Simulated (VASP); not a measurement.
# YNiC2: the relaxed cell at several levels

How close do the usual functionals, with and without dispersion, come to the cell of YNiC2? The levels: LDA, PBEsol, r2SCAN, r2SCAN + rVV10, optB86b-vdW, SCAN and HSE06. The start is a computed cell from the Materials Project.

Calculated with VASP 6.6.1; LDA, DFT+U (Ni d 4 eV), spin-polarised from a ferromagnetic start (one magnetic atom a cell); plane waves and PAW (Y_sv, Ni, C), in the first sound run; inputs show where later runs differ.

The experiments to compare with:

“Charge density wave and large non-saturating magnetoresistance in YNiC2 and LuNiC2” (2019, arxiv:1905.02919) reports for YNiC2, orthorhombic CeNiC2-type, by powder XRD, LeBail refinement (arc-melted and annealed at 900 C): lattice constant a (a, Amm2 setting) 3.5733 ± 0.0001 Å [measurement temperature not stated; if room temperature, sample is below its CDW …]; lattice constant b (b, Amm2 setting) 4.5082 ± 0.0001 Å [measurement temperature not stated; if room temperature, sample is below its CDW …]; lattice constant c (c, Amm2 setting) 6.0351 ± 0.0001 Å [measurement temperature not stated; if room temperature, sample is below its CDW …].

Most raw output is cut from this account.

### 1. The starting structure

Symmetry: Amm2, No. 38, orthorhombic system. Conventional cell: a = 3.611 Å, b = 4.486 Å, c = 5.982 Å, α = 90.00°, β = 90.00°, γ = 90.00°. Y has 8 C at 2.64 to 2.67 Å and 6 Ni at 2.95 Å nearest. Nearest to Ni lie 4 C at 1.93 to 1.98 Å and 6 Y at 2.95 Å. Nearest to C lie 1 C at 1.37 Å and 2 Ni at 1.93 to 1.98 Å and 4 Y at 2.64 to 2.67 Å. Farther neighbours are not listed.

Structure file:

```
Y Ni C
1.0
     3.61052    0.00000    0.00000
     0.00000    2.24280    2.99123
     0.00000   -2.24280    2.99123
Y Ni C
1 1 2
Direct
  0.00000 0.00314 0.00314
  0.50000 0.61343 0.61343
  0.50000 0.45584 0.15059
  0.50000 0.15059 0.45584
```

### 2. Magnetic order: ferromagnetic

The properties of a magnet depend on its order, so a few collinear patterns are compared first on the cell as listed, beginning with all moments parallel. LDA, the lowest rung, knows the local density alone. A Hubbard U penalises fractional filling of the localised shell, which semilocal functionals favour.

INCAR reads:

```
SYSTEM = YNiC2
PREC = Accurate
ENCUT = 520
EDIFF = 1E-06
NELM = 100
ISMEAR = -1
SIGMA = 0.05
LREAL = .FALSE.
ALGO = Normal
GGA = CA
NBANDS = 23
ISPIN = 2
MAGMOM = 0 1 0 0
LDAU = .TRUE.
LDAUTYPE = 2
LDAUL = -1 2 -1
LDAUU = 0 4 0
LDAUJ = 0 0 0
LDAUPRINT = 1
LASPH = .TRUE.
LMAXMIX = 4
LORBIT = 11
LWAVE = .FALSE.
LCHARG = .FALSE.
KPAR = 8
ISIF = 2
```

POSCAR reads:

```
YNiC2
1.0
    3.6105177600      0.0000000000      0.0000000000
    0.0000000000      2.2427958100      2.9912346600
    0.0000000000     -2.2427958100      2.9912346600
Y Ni C
1 1 2
Direct
    0.0000000000      0.0031364700      0.0031364700
    0.5000000000      0.6134320900      0.6134320900
    0.5000000000      0.4558403800      0.1505910600
    0.5000000000      0.1505910600      0.4558403800
```

KPOINTS reads:

```
Automatic mesh
0
Gamma
6 6 6
0 0 0
```

The projector-augmented-wave data sets are Y_sv, Ni and C (PBE family, release 64).

Started as:

```
$ mpirun -np 8 vasp_std
```

Wall time 23 s (8 MPI ranks of AMD EPYC 7R43, shared host); peak memory 1.8 GiB.

The k-mesh is coarse for a metal. A U on the itinerant d states of such a compound is hard to justify; it moves the bands at the Fermi level. The PAW data sets were made with PBE, though LDA sets exist; this is a small mismatch. At this level the cell is under a tension of 10.4 GPa, so at these settings it is away from equilibrium.

Numbers from this step:

```yaml
scf_cycles: 16
electrons: 29
bands: 23
irreducible_k_points: 52
symmetry_operations: 4
free_energy_toten: -33.17 eV
energy_at_zero_smearing: -33.16 eV
fermi_energy: 6.449 eV
pressure: -10.41 GPa
metallic: yes
```

The spin moment in the PAW sphere vanishes on all atoms.

Force by atom:

```
atom  x (eV/Å)  y (eV/Å)  z (eV/Å)   size
  Y1     0.000     0.000    -0.004  0.004
 Ni2     0.000     0.000    -0.147  0.147
  C3     0.000    -0.122     0.075  0.143
  C4     0.000     0.122     0.075  0.143
```

The moments fall under 0.1 μB, and the mesh shows no gap.

### 3. Magnetic order: antiferromagnetic, q = (0, 0, 1/2)

This step: LDA, DFT+U (Ni d 4 eV), spin-polarised from an antiferromagnetic start; plane waves and PAW (Y_sv, Ni, C) (VASP 6.6.1).

System of this step: YNiC2. Symmetry: Amm2, No. 38, orthorhombic system. The conventional cell has a = 3.611 Å, b = 4.486 Å, c = 5.982 Å, α = 90.00°, β = 90.00°, γ = 90.00°. Nearest to Y lie 8 C at 2.64 to 2.67 Å and 6 Ni at 2.95 Å. Nearest to Ni lie 4 C at 1.93 to 1.98 Å and 6 Y at 2.95 Å. Nearest to C lie 1 C at 1.37 Å and 2 Ni at 1.93 to 1.98 Å and 4 Y at 2.64 to 2.67 Å. C has 1 C at 1.37 Å and 2 Ni at 1.93 to 1.98 Å and 4 Y at 2.64 to 2.67 Å nearest. Farther neighbours are not listed.

Next, a pattern with opposite moments, which needs a doubled cell; q is given in the reciprocal vectors of the primitive cell.

Edit INCAR of step 2 so:

```diff
@@ -10,5 +10,5 @@
 GGA = CA
-NBANDS = 23
+NBANDS = 41
 ISPIN = 2
-MAGMOM = 0 1 0 0
+MAGMOM = 0 0 1 -1 0 0 0 0
 LDAU = .TRUE.
```

POSCAR reads:

```
YNiC2
1.0
    3.6105177600      0.0000000000      0.0000000000
    0.0000000000      2.2427958100      2.9912346600
    0.0000000000     -4.4855916200      5.9824693200
Y Ni C
2 2 4
Direct
    0.0000000000      0.0031364700      0.0015682350
    0.0000000000      0.0031364700      0.5015682350
    0.5000000000      0.6134320900      0.3067160450
    0.5000000000      0.6134320900      0.8067160450
    0.5000000000      0.4558403800      0.0752955300
    0.5000000000      0.4558403800      0.5752955300
    0.5000000000      0.1505910600      0.2279201900
    0.5000000000      0.1505910600      0.7279201900
```

KPOINTS reads:

```
Automatic mesh
0
Gamma
6 6 3
0 0 0
```

Started as:

```
$ mpirun -np 8 vasp_std
```

Run time: 57 s. Hardware: 8 MPI ranks; peak memory 2.9 GiB.

At this level the cell is under a tension of 10.5 GPa, so at these settings it is away from equilibrium.

This step gave:

* SCF cycles: 18
* electrons: 58
* bands: 41
* irreducible k-points: 40
* symmetry operations: 2
* free energy (TOTEN): -66.3343 eV
* energy at zero smearing: -66.3231 eV
* pressure: -10.48 GPa

The spin moment in the PAW sphere vanishes on all atoms.

Force by atom:

```
atom  x (eV/Å)  y (eV/Å)  z (eV/Å)   size
  Y1     0.000     0.000    -0.004  0.004
  Y2     0.000     0.000    -0.004  0.004
 Ni3     0.000     0.000    -0.147  0.147
 Ni4     0.000     0.000    -0.147  0.147
  C5     0.000    -0.122     0.075  0.143
  C6     0.000    -0.122     0.075  0.143
  C7     0.000     0.122     0.075  0.143
  C8     0.000     0.122     0.075  0.143
```

The energy lies -0.0 meV an atom from the first pattern, a difference of sampling, since both runs hold the same state. The moments fall under 0.1 μB, and the mesh shows no gap.

### 4. Magnetic order: antiferromagnetic, q = (1/2, 1/2, 1/2)

INCAR is that of step 3.

POSCAR reads:

```
YNiC2
1.0
    7.2210355200      0.0000000000      0.0000000000
    3.6105177600      2.2427958100      2.9912346600
    3.6105177600     -2.2427958100      2.9912346600
Y Ni C
2 2 4
Direct
    0.9968635300      0.0031364700      0.0031364700
    0.4968635300      0.0031364700      0.0031364700
    0.6365679100      0.6134320900      0.6134320900
    0.1365679100      0.6134320900      0.6134320900
    0.9467842800      0.4558403800      0.1505910600
    0.4467842800      0.4558403800      0.1505910600
    0.9467842800      0.1505910600      0.4558403800
    0.4467842800      0.1505910600      0.4558403800
```

KPOINTS reads:

```
Automatic mesh
0
Gamma
6 6 6
0 0 0
```

Started as:

```
$ mpirun -np 8 vasp_std
```

Run time: 1.7 min. Hardware: 8 MPI ranks; peak memory 3.5 GiB; 14 min of CPU time.

This step gave:

| Item | Value |
| --- | --- |
| irreducible k-points | 46 |
| symmetry operations | 4 |
| free energy (TOTEN) | -66.3416 eV |
| energy at zero smearing | -66.3328 eV |
| Fermi energy | 6.430 eV |
| pressure | -10.37 GPa |

Force by atom:

```
atom  x (eV/Å)  y (eV/Å)  z (eV/Å)   size
  Y1     0.000     0.000    -0.003  0.003
  Y2     0.000     0.000    -0.003  0.003
 Ni3     0.000     0.000    -0.117  0.117
 Ni4     0.000     0.000    -0.117  0.117
  C5     0.000    -0.110     0.060  0.125
  C6     0.000    -0.110     0.060  0.125
  C7     0.000     0.110     0.060  0.125
  C8     0.000     0.110     0.060  0.125
```

The energy lies -1.2 meV an atom from the first pattern, a difference of sampling, since both runs hold the same state. The moments fall under 0.1 μB, and the mesh shows no gap.

### 5. Magnetic order: antiferromagnetic, q = (1/2, 1/2, 0)

INCAR is that of step 4.

POSCAR reads:

```
YNiC2
1.0
    7.2210355200      0.0000000000      0.0000000000
    3.6105177600      2.2427958100      2.9912346600
    0.0000000000     -2.2427958100      2.9912346600
Y Ni C
2 2 4
Direct
    0.9984317650      0.0031364700      0.0031364700
    0.4984317650      0.0031364700      0.0031364700
    0.9432839550      0.6134320900      0.6134320900
    0.4432839550      0.6134320900      0.6134320900
    0.0220798100      0.4558403800      0.1505910600
    0.5220798100      0.4558403800      0.1505910600
    0.1747044700      0.1505910600      0.4558403800
    0.6747044700      0.1505910600      0.4558403800
```

KPOINTS is that of step 4.

Started as:

```
$ mpirun -np 8 vasp_std
```

Elapsed: 1.9 min, on 8 MPI ranks; peak memory 4 GiB.

This step gave:

```yaml
irreducible_k_points: 68
symmetry_operations: 2
free_energy_toten: -66.3356 eV
energy_at_zero_smearing: -66.3258 eV
pressure: -10.41 GPa
```

Force by atom:

```
atom  x (eV/Å)  y (eV/Å)  z (eV/Å)   size
  Y1     0.000     0.002     0.003  0.004
  Y2     0.000     0.002     0.003  0.004
 Ni3     0.000     0.005    -0.124  0.124
 Ni4     0.000     0.005    -0.124  0.124
  C5     0.000    -0.126     0.059  0.140
  C6     0.000    -0.126     0.059  0.140
  C7     0.000     0.120     0.061  0.134
  C8     0.000     0.120     0.061  0.134
```

The energy lies -0.3 meV an atom from the first pattern, a difference of sampling, since both runs hold the same state. The moments fall under 0.1 μB, and the mesh shows no gap.

### 6. The orders side by side

This step: collinear orders at LDA, DFT+U (Ni d 4 eV); plane waves and PAW (VASP 6.6.1).

Derived from the runs above.

Patterns, by row:

```
                                 start  atoms  energy less that of the first (meV/atom)  largest site moment (μB)     end state
                         ferromagnetic      4                                         0                         0  non-magnetic
    antiferromagnetic, q = (0, 0, 1/2)      8                                         0                         0  non-magnetic
antiferromagnetic, q = (1/2, 1/2, 1/2)      8                                      -1.2                         0  non-magnetic
  antiferromagnetic, q = (1/2, 1/2, 0)      8                                      -0.3                         0  non-magnetic
```

All patterns lost their moments. Runs that ended non-magnetic differ by up to 1.2 meV an atom among themselves, which is the error from the unlike meshes of the cells. The session goes on with moments started at or near zero.

### 7. Relaxation with LDA

This step: LDA, zero-moment start; plane waves and PAW (Y_sv, Ni, C) (VASP 6.6.1).

System of this step: YNiC2. It takes space group Amm2 (No. 38, orthorhombic). Conventional cell: a = 3.611 Å, b = 4.486 Å, c = 5.982 Å, α = 90.00°, β = 90.00°, γ = 90.00°. Y has 8 C at 2.64 to 2.67 Å and 6 Ni at 2.95 Å nearest. Ni has 4 C at 1.93 to 1.98 Å and 6 Y at 2.95 Å nearest. Nearest to C lie 1 C at 1.37 Å and 2 Ni at 1.93 to 1.98 Å and 4 Y at 2.64 to 2.67 Å. Farther neighbours are not listed.

Properties are meant for the cell that this level of theory prefers, so cell and atoms are relaxed first (ISIF = 3) until forces and stress are small; EDIFFG sets the threshold.

INCAR reads:

```
SYSTEM = YNiC2
PREC = Accurate
ENCUT = 560
EDIFF = 1E-06
NELM = 100
ISMEAR = -1
SIGMA = 0.05
LREAL = .FALSE.
ALGO = Normal
GGA = CA
NBANDS = 22
ISPIN = 2
MAGMOM = 0 -0 0 0
LASPH = .TRUE.
LMAXMIX = 4
LORBIT = 11
LWAVE = .FALSE.
LCHARG = .FALSE.
KPAR = 8
IBRION = 2
NSW = 60
ISIF = 3
EDIFFG = -0.01
```

POSCAR reads:

```
YNiC2
1.0
    3.6105177600      0.0000000000      0.0000000000
    0.0000000000      2.2427958100      2.9912346600
    0.0000000000     -2.2427958100      2.9912346600
Y Ni C
1 1 2
Direct
    0.0000000000      0.0031364700      0.0031364700
    0.5000000000      0.6134320900      0.6134320900
    0.5000000000      0.4558403800      0.1505910600
    0.5000000000      0.1505910600      0.4558403800
```

KPOINTS is that of step 5.

Started as:

```
$ mpirun -np 8 vasp_std
```

Run time: 2.4 min. Hardware: 8 MPI ranks; peak memory 2 GiB.

This run allows spin, but its moments start at zero, where symmetry between the spins tends to hold them, although Ni can carry a moment. Its electron count is odd, so without a moment it is a metal by construction. The run keeps the 4 symmetry operations of its start, so it cannot find a distortion of lower symmetry.

Step by step:

```
step  energy less that of the first step (eV)  largest force (eV/Å)  pressure (GPa)  volume (Å³)
   1                                   0.0000                0.0888           -7.60        48.44
   2                                   0.0218                1.4689           10.53        44.53
   3                                  -0.0461                0.5973           -0.17        46.61
   4                                  -0.0204                1.5141            0.96        45.63
   5                                  -0.0533                0.1336            0.02        46.30
   6                                  -0.0562                0.0515            0.04        46.21
   7                                  -0.0564                0.0591           -0.05        46.18
   8                                  -0.0564                0.0660            0.00        46.17
   9                                  -0.0566                0.0422            0.05        46.17
  10                                  -0.0567                0.0295            0.03        46.17
  11                                  -0.0566                0.0672           -0.09        46.18
  12                                  -0.0567                0.0107           -0.06        46.17
  13                                  -0.0567                0.0109           -0.01        46.17
  14                                  -0.0567                0.0106            0.02        46.17
  15                                  -0.0567                0.0104            0.00        46.17
  16                                  -0.0567                0.0064           -0.02        46.17
```

```
conventional cell, symmetrised  before  after  change
                         a (Å)   3.611  3.520  -2.5 %
                         b (Å)   4.486  4.455  -0.7 %
                         c (Å)   5.982  5.888  -1.6 %
              volume (Å³/atom)   12.11  11.54  -4.7 %
```

The relaxed structure:

```xyz
4
Lattice="3.5199 0.0000 0.0000 0.0000 2.2277 2.9441 0.0000 -2.2277 2.9441" Properties=species:S:1:pos:R:3 pbc="T T T"
Y     0.0000    0.0000    0.0177
Ni    1.7599    0.0000    3.6145
C     1.7599    0.6829    1.7845
C     1.7599   -0.6829    1.7845
```

This step gave:

```
electrons                       : 29
bands                           : 22
irreducible k-points            : 52
symmetry operations             : 4
free energy (TOTEN)             : -35.59 eV
energy at zero smearing         : -35.58 eV
Fermi energy                    : 7.053 eV
pressure                        : -0.01822 GPa
SCF cycles over all ionic steps : 111
```

It ends with a largest force of 0.006 eV/Å and a pressure of -0.02 GPa. The conventional cell has a = 3.520, b = 4.455 and c = 5.888 Å.

### 8. Relaxation with PBEsol

This step: PBEsol, zero-moment start; plane waves and PAW (Y_sv, Ni, C) (VASP 6.6.1).

PBEsol restores the gradient expansion of exchange and is tuned for the cells of solids.

Edit INCAR of step 7 so:

```diff
@@ -9,3 +9,3 @@
 ALGO = Normal
-GGA = CA
+GGA = PS
 NBANDS = 22
```

POSCAR is that of step 7.

KPOINTS is that of step 7.

Started as:

```
$ mpirun -np 8 vasp_std
```

The job ended after 3.4 min (8 MPI ranks; peak memory 2.1 GiB).

The PAW data sets were made with PBE, which is usual practice but a small mismatch for other functionals.

Step by step:

```
step  energy less that of the first step (eV)  largest force (eV/Å)  pressure (GPa)  volume (Å³)
   1                                   0.0000                0.1954           -2.83        48.44
   2                                  -0.0124                0.3445            1.11        46.96
   3                                  -0.0145                0.2119           -0.05        47.31
   4                                  -0.0146                0.1874           -0.15        47.38
   5                                  -0.0148                0.3661            1.28        47.05
   6                                  -0.0160                0.1056            0.53        47.20
   7                                  -0.0170                0.0352           -0.07        47.20
   8                                  -0.0171                0.0322            0.01        47.20
   9                                  -0.0172                0.0318           -0.11        47.20
  10                                  -0.0169                0.0548            0.22        47.20
  11                                  -0.0171                0.0322            0.10        47.20
  12                                  -0.0172                0.0239           -0.03        47.24
  13                                  -0.0172                0.0185           -0.09        47.23
  14                                  -0.0172                0.0296            0.02        47.22
  15                                  -0.0172                0.0077           -0.01        47.22
```

```
conventional cell, symmetrised  before  after  change
                         a (Å)   3.611  3.550  -1.7 %
                         b (Å)   4.486  4.484  -0.0 %
                         c (Å)   5.982  5.933  -0.8 %
              volume (Å³/atom)   12.11  11.81  -2.5 %
```

Final coordinates:

```xyz
4
Lattice="3.5499 0.0000 0.0000 0.0000 2.2420 2.9667 0.0000 -2.2420 2.9667" Properties=species:S:1:pos:R:3 pbc="T T T"
Y     0.0000    0.0000    0.0187
Ni    1.7750    0.0000    3.6423
C     1.7750    0.6870    1.7978
C     1.7750   -0.6870    1.7978
```

This step gave:

| Property | Result |
| --- | --- |
| free energy (TOTEN) | -33.87 eV |
| energy at zero smearing | -33.86 eV |
| Fermi energy | 7.015 eV |
| pressure | -0.007742 GPa |
| SCF cycles over all ionic steps | 103 |

It ends at 11.81 Å³/atom, -2.5 % from the start, with -0.01 GPa left. The conventional cell has a = 3.550, b = 4.484 and c = 5.933 Å.

### 9. Relaxation with r2SCAN

This step: r2SCAN, zero-moment start; plane waves and PAW (Y_sv, Ni, C) (VASP 6.6.1).

r2SCAN adds the kinetic-energy density, costs more than a GGA and is run with LASPH.

Edit INCAR of step 8 so:

```diff
@@ -9,3 +9,4 @@
 ALGO = Normal
-GGA = PS
+METAGGA = R2SCAN
+LASPH = .TRUE.
 NBANDS = 22
@@ -13,3 +14,2 @@
 MAGMOM = 0 -0 0 0
-LASPH = .TRUE.
 LMAXMIX = 4
```

POSCAR is that of step 8.

KPOINTS is that of step 8.

Started as:

```
$ mpirun -np 8 vasp_std
```

Wall time 4.6 min (8 MPI ranks); peak memory 2.2 GiB; 36 min of CPU time.

Relaxation path:

```
step  energy less that of the first step (eV)  largest force (eV/Å)  pressure (GPa)  volume (Å³)
   1                                   0.0000                0.0682            0.12        48.44
   2                                   0.0001                0.1627            0.11        48.51
   3                                  -0.0002                0.0286           -0.05        48.47
   4                                  -0.0003                0.0237           -0.16        48.47
   5                                  -0.0003                0.0136           -0.15        48.47
   6                                  -0.0003                0.0332            0.13        48.40
   7                                  -0.0003                0.0093            0.07        48.44
```

```
conventional cell, symmetrised  before  after  change
                         a (Å)   3.611  3.603  -0.2 %
                         b (Å)   4.486  4.492  +0.1 %
                         c (Å)   5.982  5.986  +0.1 %
              volume (Å³/atom)   12.11  12.11  -0.0 %
```

Final coordinates:

```cif
data_structure
_symmetry_space_group_name_H-M 'P 1'
_symmetry_Int_Tables_number 1
_cell_length_a 3.6027
_cell_length_b 3.7421
_cell_length_c 3.7421
_cell_angle_alpha 73.765
_cell_angle_beta 90.000
_cell_angle_gamma 90.000
_cell_volume 48.44
loop_
_atom_site_label
_atom_site_type_symbol
_atom_site_fract_x
_atom_site_fract_y
_atom_site_fract_z
_atom_site_occupancy
Y1 Y 0.00000 0.00316 0.00316 1
Ni2 Ni 0.50000 0.61333 0.61333 1
C3 C 0.50000 0.45554 0.15097 1
C4 C 0.50000 0.15097 0.45554 1
```

It ends at 12.11 Å³/atom, under 0.05 % from the start, with 0.07 GPa left. The conventional cell has a = 3.603, b = 4.492 and c = 5.986 Å.

(Continued in part 2 of 2.)

[Lines on the potential files, build, host, timing and source positions are cut from VASP's logs without a mark.]

[Logs are printed without paths, hosts, clocks, repeated set-up lines and the standing remarks that a program may print on its own settings, such as how far it seeks lower states.]

[Hosts, paths, dates, database ids (printed as entryN), source tags and the programs' standing remarks are cut or masked in the printed files.]

[A measured line is paired with the nearest computed mode of its activity, which favours agreement.]

[In band tables of VASP the shares of atoms and orbitals are scaled to a sum of 1 inside the atoms' spheres.]
